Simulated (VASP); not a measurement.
# Energy against moment in FeNi3 (Awaruite), part 2 of 3

Aim: the energy of FeNi3 (Awaruite) as a function of its total moment. The start is a cell from a database of measured crystal structures.

VASP 6.6.1, plane waves and PAW; the level of theory is named at each step.

Still holding for the runs below: The magnetic state follows from one typed start and may not be the lowest. The k-mesh is coarse for a metal.

So far. Step 3 (Fixed spin moment, fixed moment 0): Energy at zero smearing: -48.52096 eV.

## (4) Fixed spin moment, fixed moment 1.09

This step: r2SCAN, spin-polarised, total moment fixed; plane waves and PAW (Ni, Fe) (VASP 6.6.1).

INCAR

```
SYSTEM = FeNi3
PREC = Accurate
ENCUT = 350
EDIFF = 1E-06
NELM = 150
ISMEAR = 1
SIGMA = 0.05
LREAL = .FALSE.
ALGO = Normal
METAGGA = R2SCAN
LASPH = .TRUE.
NBANDS = 33
ISPIN = 2
MAGMOM = 0.18 0.18 0.18 0.55
LMAXMIX = 4
LORBIT = 11
LWAVE = .FALSE.
LCHARG = .FALSE.
AMIX = 0.2
BMIX = 1E-04
AMIX_MAG = 0.8
BMIX_MAG = 1E-04
NUPDOWN = 1.09
```

POSCAR

```
FeNi3
1.0
    3.5450000000      0.0000000000      0.0000000000
    0.0000000000      3.5450000000      0.0000000000
    0.0000000000      0.0000000000      3.5450000000
Ni Fe
3 1
Direct
    0.5000000000      0.5000000000      0.0000000000
    0.5000000000      0.0000000000      0.5000000000
    0.0000000000      0.5000000000      0.5000000000
    0.0000000000      0.0000000000      0.0000000000
```

KPOINTS

```
Automatic mesh
0
Gamma
7 7 7
0 0 0
```

PAW data sets: Ni and Fe (PBE family, release 64).

On the command line:

```bash
> mpirun -np 1 vasp_std
```

What it wrote:

```text
[... set-up lines as in an earlier step ...]
 entering main loop
       N       E                     dE             d eps       ncg     rms          rms(c)
DAV:   1     0.174164378512E+03    0.17416E+03   -0.13067E+04  2880   0.124E+03
DAV:   2    -0.456580103570E+02   -0.21982E+03   -0.20545E+03  2648   0.265E+02
DAV:   3    -0.589494201597E+02   -0.13291E+02   -0.12759E+02  2952   0.848E+01
DAV:   4    -0.591430376632E+02   -0.19362E+00   -0.19342E+00  2981   0.108E+01
DAV:   5    -0.591501983744E+02   -0.71607E-02   -0.71601E-02  3744   0.166E+00    0.219E+01
DAV:   6    -0.499195654973E+02    0.92306E+01   -0.22829E+01  3079   0.643E+01    0.197E+01
DAV:   7    -0.506547683022E+02   -0.73520E+00   -0.12442E+01  3127   0.745E+01    0.197E+01
DAV:   8    -0.487759547269E+02    0.18788E+01   -0.45773E+00  3932   0.206E+01    0.710E+00
DAV:   9    -0.489129976937E+02   -0.13704E+00   -0.87411E-01  3966   0.102E+01    0.501E+00
DAV:  10    -0.491155745450E+02   -0.20258E+00   -0.37317E-01  3850   0.575E+00    0.399E+00
DAV:  11    -0.492475151296E+02   -0.13194E+00   -0.41874E-01  3984   0.903E+00    0.307E+00
DAV:  12    -0.492808393019E+02   -0.33324E-01   -0.96349E-02  3676   0.479E+00    0.259E+00
DAV:  13    -0.492735342678E+02    0.73050E-02   -0.29280E-02  4303   0.276E+00    0.194E+00
DAV:  14    -0.492937690526E+02   -0.20235E-01   -0.41330E-02  4286   0.280E+00    0.833E-01
DAV:  15    -0.492962199084E+02   -0.24509E-02   -0.87447E-03  4253   0.101E+00    0.490E-01
DAV:  16    -0.492964125107E+02   -0.19260E-03   -0.54556E-03  4115   0.939E-01    0.130E-01
DAV:  17    -0.492968360152E+02   -0.42350E-03   -0.11295E-03  3269   0.449E-01    0.131E-01
DAV:  18    -0.492968063801E+02    0.29635E-04   -0.28956E-04  3659   0.265E-01    0.444E-02
DAV:  19    -0.492968346329E+02   -0.28253E-04   -0.83802E-05  3942   0.114E-01    0.366E-02
DAV:  20    -0.492968340721E+02    0.56083E-06   -0.37158E-05  3349   0.861E-02    0.107E-02
DAV:  21    -0.492968403676E+02   -0.62955E-05   -0.23379E-05  2823   0.569E-02    0.112E-02
DAV:  22    -0.492968402773E+02    0.90215E-07   -0.11733E-06  1565   0.133E-02
   1 F= -.49296840E+02 E0= -.49297330E+02  d E =0.146969E-02  mag=     1.0900
```

The job ended after 79 s (1 MPI rank of Intel Xeon 6975P-C (Granite Rapids), shared host; peak memory 0.16 GiB).

OUTCAR, selected parts (step 4):

```text
The static configuration has the point symmetry O_h .

 Found     20 irreducible k-points:

   NELECT =      38.0000    total number of electrons

 E-fermi :   8.6521

 spin component 1
 k-point     1 :       0.0000    0.0000    0.0000
  band No.  band energies     occupation
    ...
     11       6.8814      1.00000
     12       6.8814      1.00000
     13       7.6801      1.00000
     14       7.6801      1.00000
     15       7.8736      1.00000
     16       8.2713     -0.00000
     17       8.2713     -0.00000
     18       8.2713     -0.00000
     19       8.5763     -0.00000
     20       8.5763     -0.00000
    ...

 k-point     2 :       0.1429    0.0000    0.0000
  band No.  band energies     occupation
    ...
     13       7.5590      1.00000
     14       7.6245      1.00000
     15       7.7241      1.00000
     16       7.7241      1.00000
     17       7.7909      1.00000
     18       8.2718     -0.00000
     19       8.3235     -0.00000
     20       8.3235     -0.00000
     21       8.5768     -0.00000
     22       9.4834      0.00000
    ...

 k-point     3 :       0.2857    0.0000    0.0000
  band No.  band energies     occupation
    ...
     16       7.4201      1.00000
     17       7.5832      1.00000
     18       7.6394      1.00000
     19       7.9332      1.00148
     20       7.9332      1.00148
     21       8.2723     -0.00000
     22       8.5774     -0.00000
     23      13.2739      0.00000
     24      13.2739      0.00000
     25      17.9640      0.00000
    ...

 k-point     4 :       0.4286    0.0000    0.0000
  band No.  band energies     occupation
    ...
     16       7.0729      1.00000
     17       7.1854      1.00000
     18       7.4615      1.00000
     19       7.4615      1.00000
     20       7.5293      1.00000
     21       8.2727     -0.00000
     22       8.5778     -0.00000
     23      15.2649      0.00000
     24      15.2650      0.00000
     25      17.4639      0.00000
    ...

  Total       -2.0849258     -2.0849258     -2.0849258      0.0000000     -0.0000000      0.0000000
  in kB      -74.9812136    -74.9812136    -74.9812136      0.0000000     -0.0000000      0.0000000
  external PRESSURE =     -74.9812136 kB  Pullay stress =       0.0000000 kB

  FREE ENERGIE OF THE ION-ELECTRON SYSTEM (eV)
  ---------------------------------------------------
  free  energy   TOTEN  =       -49.2968402773 eV

  energy  without entropy=      -49.2983099711  energy(sigma->0) =      -49.29733018

 total charge
# of ion       s       p       d       tot
------------------------------------------
    1        0.518   0.529   8.307   9.354
    2        0.518   0.529   8.307   9.354
    3        0.518   0.529   8.307   9.354
    4        0.467   0.503   6.172   7.143
--------------------------------------------------
tot          2.020   2.091  31.094  35.205

 magnetization (x)
# of ion       s       p       d       tot
------------------------------------------
    1       -0.008  -0.022  -0.380  -0.411
    2       -0.008  -0.022  -0.380  -0.411
    3       -0.008  -0.022  -0.380  -0.411
    4        0.025   0.029   2.261   2.315
--------------------------------------------------
tot          0.000  -0.038   1.121   1.083

[... 9 parts as in an earlier step ...]

[... 9 further parts left out ...]
```

This step gave:

```
electronic cycles                                 : 22
free energy (TOTEN)                               : -49.30 eV
energy at zero smearing                           : -49.30 eV
moment of the cell, from the last line of the log : 1.09 μB
```

Spin moment in the PAW sphere by atom:

```csv
atom,spin moment in the PAW sphere (μB)
Ni1,-0.41
Ni2,-0.41
Ni3,-0.41
Fe4,2.31
```

Energy at zero smearing: -49.29733 eV.

The run ends at a pressure of -7.50 GPa.

## (5) Fixed spin moment, fixed moment 2.18

INCAR, as its differences from that of step 4:

```diff
@@ -13,3 +13,3 @@
 ISPIN = 2
-MAGMOM = 0.18 0.18 0.18 0.55
+MAGMOM = 0.36 0.36 0.36 1.09
 LMAXMIX = 4
@@ -22,2 +22,2 @@
 BMIX_MAG = 1E-04
-NUPDOWN = 1.09
+NUPDOWN = 2.18
```

POSCAR is that of step 4.

KPOINTS is that of step 4.

On the command line:

```bash
> mpirun -np 1 vasp_std
```

What it wrote:

```text
[... set-up lines as in an earlier step ...]
 entering main loop
       N       E                     dE             d eps       ncg     rms          rms(c)
DAV:   1     0.174679274562E+03    0.17468E+03   -0.13098E+04  2880   0.124E+03
DAV:   2    -0.457528845712E+02   -0.22043E+03   -0.20575E+03  2648   0.265E+02
DAV:   3    -0.590870855300E+02   -0.13334E+02   -0.12815E+02  2953   0.852E+01
DAV:   4    -0.592807202202E+02   -0.19363E+00   -0.19343E+00  2980   0.108E+01
[...]
DAV:  19    -0.497180762933E+02    0.18051E-04   -0.43279E-05  3434   0.186E-01    0.305E-02
DAV:  20    -0.497180741426E+02    0.21507E-05   -0.86011E-06  3601   0.422E-02    0.161E-02
DAV:  21    -0.497180740600E+02    0.82539E-07   -0.25142E-06  2187   0.324E-02
   1 F= -.49718074E+02 E0= -.49718360E+02  d E =0.856364E-03  mag=     2.1800
```

Wall time 75 s (1 MPI rank); peak memory 0.17 GiB.

Parts of OUTCAR (step 5):

```text
  Total       -1.7737369     -1.7737369     -1.7737369      0.0000000     -0.0000000      0.0000000
  in kB      -63.7897758    -63.7897758    -63.7897758      0.0000000     -0.0000000      0.0000000
  external PRESSURE =     -63.7897758 kB  Pullay stress =       0.0000000 kB

  FREE ENERGIE OF THE ION-ELECTRON SYSTEM (eV)
  ---------------------------------------------------
  free  energy   TOTEN  =       -49.7180740600 eV

  energy  without entropy=      -49.7189304242  energy(sigma->0) =      -49.71835951

 magnetization (x)
# of ion       s       p       d       tot
------------------------------------------
    1       -0.014  -0.043  -0.177  -0.234
    2       -0.014  -0.043  -0.177  -0.234
    3       -0.014  -0.043  -0.177  -0.234
    4        0.023   0.017   2.876   2.917
--------------------------------------------------
tot         -0.020  -0.111   2.346   2.215

[... 3 parts as in an earlier step ...]

[... 1 further part left out ...]
[key lines of the parts left out:]
E-fermi :   8.8104
```

Energy at zero smearing: -49.71836 eV.

The run ends at a pressure of -6.38 GPa.

## (6) Fixed spin moment, fixed moment 3.27

INCAR, as its differences from that of step 5:

```diff
@@ -13,3 +13,3 @@
 ISPIN = 2
-MAGMOM = 0.36 0.36 0.36 1.09
+MAGMOM = 0.55 0.55 0.55 1.64
 LMAXMIX = 4
@@ -22,2 +22,2 @@
 BMIX_MAG = 1E-04
-NUPDOWN = 2.18
+NUPDOWN = 3.27
```

POSCAR is that of step 5.

KPOINTS is that of step 5.

On the command line:

```bash
> mpirun -np 1 vasp_std
```

What it wrote:

```text
[... set-up lines as in an earlier step ...]
 entering main loop
       N       E                     dE             d eps       ncg     rms          rms(c)
DAV:   1     0.175449696516E+03    0.17545E+03   -0.13102E+04  2880   0.124E+03
DAV:   2    -0.458616566992E+02   -0.22131E+03   -0.20611E+03  2648   0.266E+02
DAV:   3    -0.593163540465E+02   -0.13455E+02   -0.12940E+02  2944   0.857E+01
DAV:   4    -0.595112898768E+02   -0.19494E+00   -0.19474E+00  3003   0.109E+01
[...]
DAV:  20    -0.501118725918E+02   -0.62023E-05   -0.11176E-05  2930   0.519E-02    0.213E-02
DAV:  21    -0.501118763537E+02   -0.37620E-05   -0.49494E-06  2367   0.455E-02    0.265E-02
DAV:  22    -0.501118767945E+02   -0.44081E-06   -0.67577E-06  2561   0.469E-02
   1 F= -.50111877E+02 E0= -.50112255E+02  d E =0.113398E-02  mag=     3.2700
```

Run time: 77 s. Hardware: 1 MPI rank; peak memory 0.17 GiB.

Parts of OUTCAR (step 6):

```text
  Total       -2.0569152     -2.0569152     -2.0569152     -0.0000000      0.0000000     -0.0000000
  in kB      -73.9738550    -73.9738550    -73.9738550     -0.0000000      0.0000000     -0.0000000
  external PRESSURE =     -73.9738550 kB  Pullay stress =       0.0000000 kB

  FREE ENERGIE OF THE ION-ELECTRON SYSTEM (eV)
  ---------------------------------------------------
  free  energy   TOTEN  =       -50.1118767945 eV

  energy  without entropy=      -50.1130107731  energy(sigma->0) =      -50.11225479

 magnetization (x)
# of ion       s       p       d       tot
------------------------------------------
    1       -0.021  -0.058   0.165   0.086
    2       -0.021  -0.058   0.165   0.086
    3       -0.021  -0.058   0.165   0.086
    4        0.021   0.003   3.063   3.088
--------------------------------------------------
tot         -0.041  -0.170   3.557   3.347

[... 3 parts as in an earlier step ...]

[... 1 further part left out ...]
[key lines of the parts left out:]
E-fermi :   8.7163
```

Energy at zero smearing: -50.11225 eV.

The run ends at a pressure of -7.40 GPa.

## (7) Fixed spin moment, fixed moment 4.36

INCAR, as its differences from that of step 6:

```diff
@@ -13,3 +13,3 @@
 ISPIN = 2
-MAGMOM = 0.55 0.55 0.55 1.64
+MAGMOM = 0.73 0.73 0.73 2.18
 LMAXMIX = 4
@@ -22,2 +22,2 @@
 BMIX_MAG = 1E-04
-NUPDOWN = 3.27
+NUPDOWN = 4.36
```

POSCAR is that of step 6.

KPOINTS is that of step 6.

On the command line:

```bash
> mpirun -np 1 vasp_std
```

What it wrote:

```text
[... set-up lines as in an earlier step ...]
 entering main loop
       N       E                     dE             d eps       ncg     rms          rms(c)
DAV:   1     0.176427204449E+03    0.17643E+03   -0.13085E+04  2880   0.124E+03
DAV:   2    -0.459086785039E+02   -0.22234E+03   -0.20678E+03  2648   0.267E+02
DAV:   3    -0.595006765908E+02   -0.13592E+02   -0.13035E+02  2942   0.863E+01
DAV:   4    -0.596952206849E+02   -0.19454E+00   -0.19435E+00  3018   0.108E+01
[...]
DAV:  21    -0.505086808389E+02   -0.15372E-05   -0.19273E-06  2272   0.347E-02    0.122E-02
DAV:  22    -0.505086819070E+02   -0.10681E-05   -0.16217E-06  1854   0.251E-02    0.205E-03
DAV:  23    -0.505086820979E+02   -0.19087E-06   -0.12560E-06  1774   0.870E-03
   1 F= -.50508682E+02 E0= -.50508315E+02  d E =-.109982E-02  mag=     4.3600
```

Elapsed: 71 s, on 1 MPI rank; peak memory 0.17 GiB.

From OUTCAR (step 7):

```text
  Total       -2.1012325     -2.1012325     -2.1012325      0.0000000     -0.0000000      0.0000000
  in kB      -75.5676593    -75.5676593    -75.5676593      0.0000000     -0.0000000      0.0000000
  external PRESSURE =     -75.5676593 kB  Pullay stress =       0.0000000 kB

  FREE ENERGIE OF THE ION-ELECTRON SYSTEM (eV)
  ---------------------------------------------------
  free  energy   TOTEN  =       -50.5086820979 eV

  energy  without entropy=      -50.5075822790  energy(sigma->0) =      -50.50831549

 magnetization (x)
# of ion       s       p       d       tot
------------------------------------------
    1       -0.027  -0.080   0.574   0.468
    2       -0.027  -0.080   0.574   0.468
    3       -0.027  -0.080   0.574   0.468
    4        0.017  -0.020   3.092   3.089
--------------------------------------------------
tot         -0.064  -0.259   4.815   4.492

[... 3 parts as in an earlier step ...]

[... 1 further part left out ...]
[key lines of the parts left out:]
E-fermi :   8.6860
```

Spin moment in the PAW sphere by atom:

```
atom  spin moment in the PAW sphere (μB)
 Ni1                                0.47
 Ni2                                0.47
 Ni3                                0.47
 Fe4                                3.09
```

Energy at zero smearing: -50.50832 eV.

The run ends at a pressure of -7.56 GPa.

## (8) Fixed spin moment, fixed moment 5.45

INCAR, as its differences from that of step 7:

```diff
@@ -13,3 +13,3 @@
 ISPIN = 2
-MAGMOM = 0.73 0.73 0.73 2.18
+MAGMOM = 0.91 0.91 0.91 2.73
 LMAXMIX = 4
@@ -22,2 +22,2 @@
 BMIX_MAG = 1E-04
-NUPDOWN = 4.36
+NUPDOWN = 5.45
```

POSCAR is that of step 7.

KPOINTS is that of step 7.

On the command line:

```bash
> mpirun -np 1 vasp_std
```

What it wrote:

```text
[... set-up lines as in an earlier step ...]
 entering main loop
       N       E                     dE             d eps       ncg     rms          rms(c)
DAV:   1     0.177709975054E+03    0.17771E+03   -0.13090E+04  2880   0.125E+03
DAV:   2    -0.457406826102E+02   -0.22345E+03   -0.20748E+03  2648   0.268E+02
DAV:   3    -0.594798574875E+02   -0.13739E+02   -0.13129E+02  2950   0.869E+01
DAV:   4    -0.596748645711E+02   -0.19501E+00   -0.19482E+00  3018   0.108E+01
[...]
DAV:  15    -0.506522309983E+02   -0.33483E-04   -0.33496E-05  3733   0.109E-01    0.293E-02
DAV:  16    -0.506522366064E+02   -0.56081E-05   -0.55612E-06  3174   0.604E-02    0.171E-02
DAV:  17    -0.506522366772E+02   -0.70812E-07   -0.18776E-06  2012   0.289E-02
   1 F= -.50652237E+02 E0= -.50651804E+02  d E =-.129900E-02  mag=     5.4500
```

It took 53 s on 1 MPI rank; peak memory 0.17 GiB.

Parts of OUTCAR (step 8):

```text
  Total       -1.4998039     -1.4998039     -1.4998039      0.0000000      0.0000000      0.0000000
  in kB      -53.9381873    -53.9381873    -53.9381873      0.0000000      0.0000000      0.0000000
  external PRESSURE =     -53.9381873 kB  Pullay stress =       0.0000000 kB

  FREE ENERGIE OF THE ION-ELECTRON SYSTEM (eV)
  ---------------------------------------------------
  free  energy   TOTEN  =       -50.6522366772 eV

  energy  without entropy=      -50.6509376722  energy(sigma->0) =      -50.65180368

 magnetization (x)
# of ion       s       p       d       tot
------------------------------------------
    1       -0.019  -0.062   0.855   0.774
    2       -0.019  -0.062   0.855   0.774
    3       -0.019  -0.062   0.855   0.774
    4        0.026  -0.003   3.200   3.223
--------------------------------------------------
tot         -0.032  -0.188   5.766   5.547

[... 3 parts as in an earlier step ...]

[... 1 further part left out ...]
[key lines of the parts left out:]
E-fermi :   8.5608
```

Energy at zero smearing: -50.65180 eV.

The run ends at a pressure of -5.39 GPa.

(Part 2 of 3 ends here.)

[Lines on the potential files, build, host, timing and source positions are cut from VASP's logs without a mark.]

[Logs are printed without paths, hosts, clocks, repeated set-up lines and the standing remarks that a program may print on its own settings, such as how far it seeks lower states.]

[Hosts, paths, dates, database ids (printed as entryN), source tags and the programs' standing remarks are cut or masked in the printed files.]

[Runs that stopped without an error message from VASP are left out.]

[In band tables of VASP the shares of atoms and orbitals are scaled to a sum of 1 inside the atoms' spheres.]
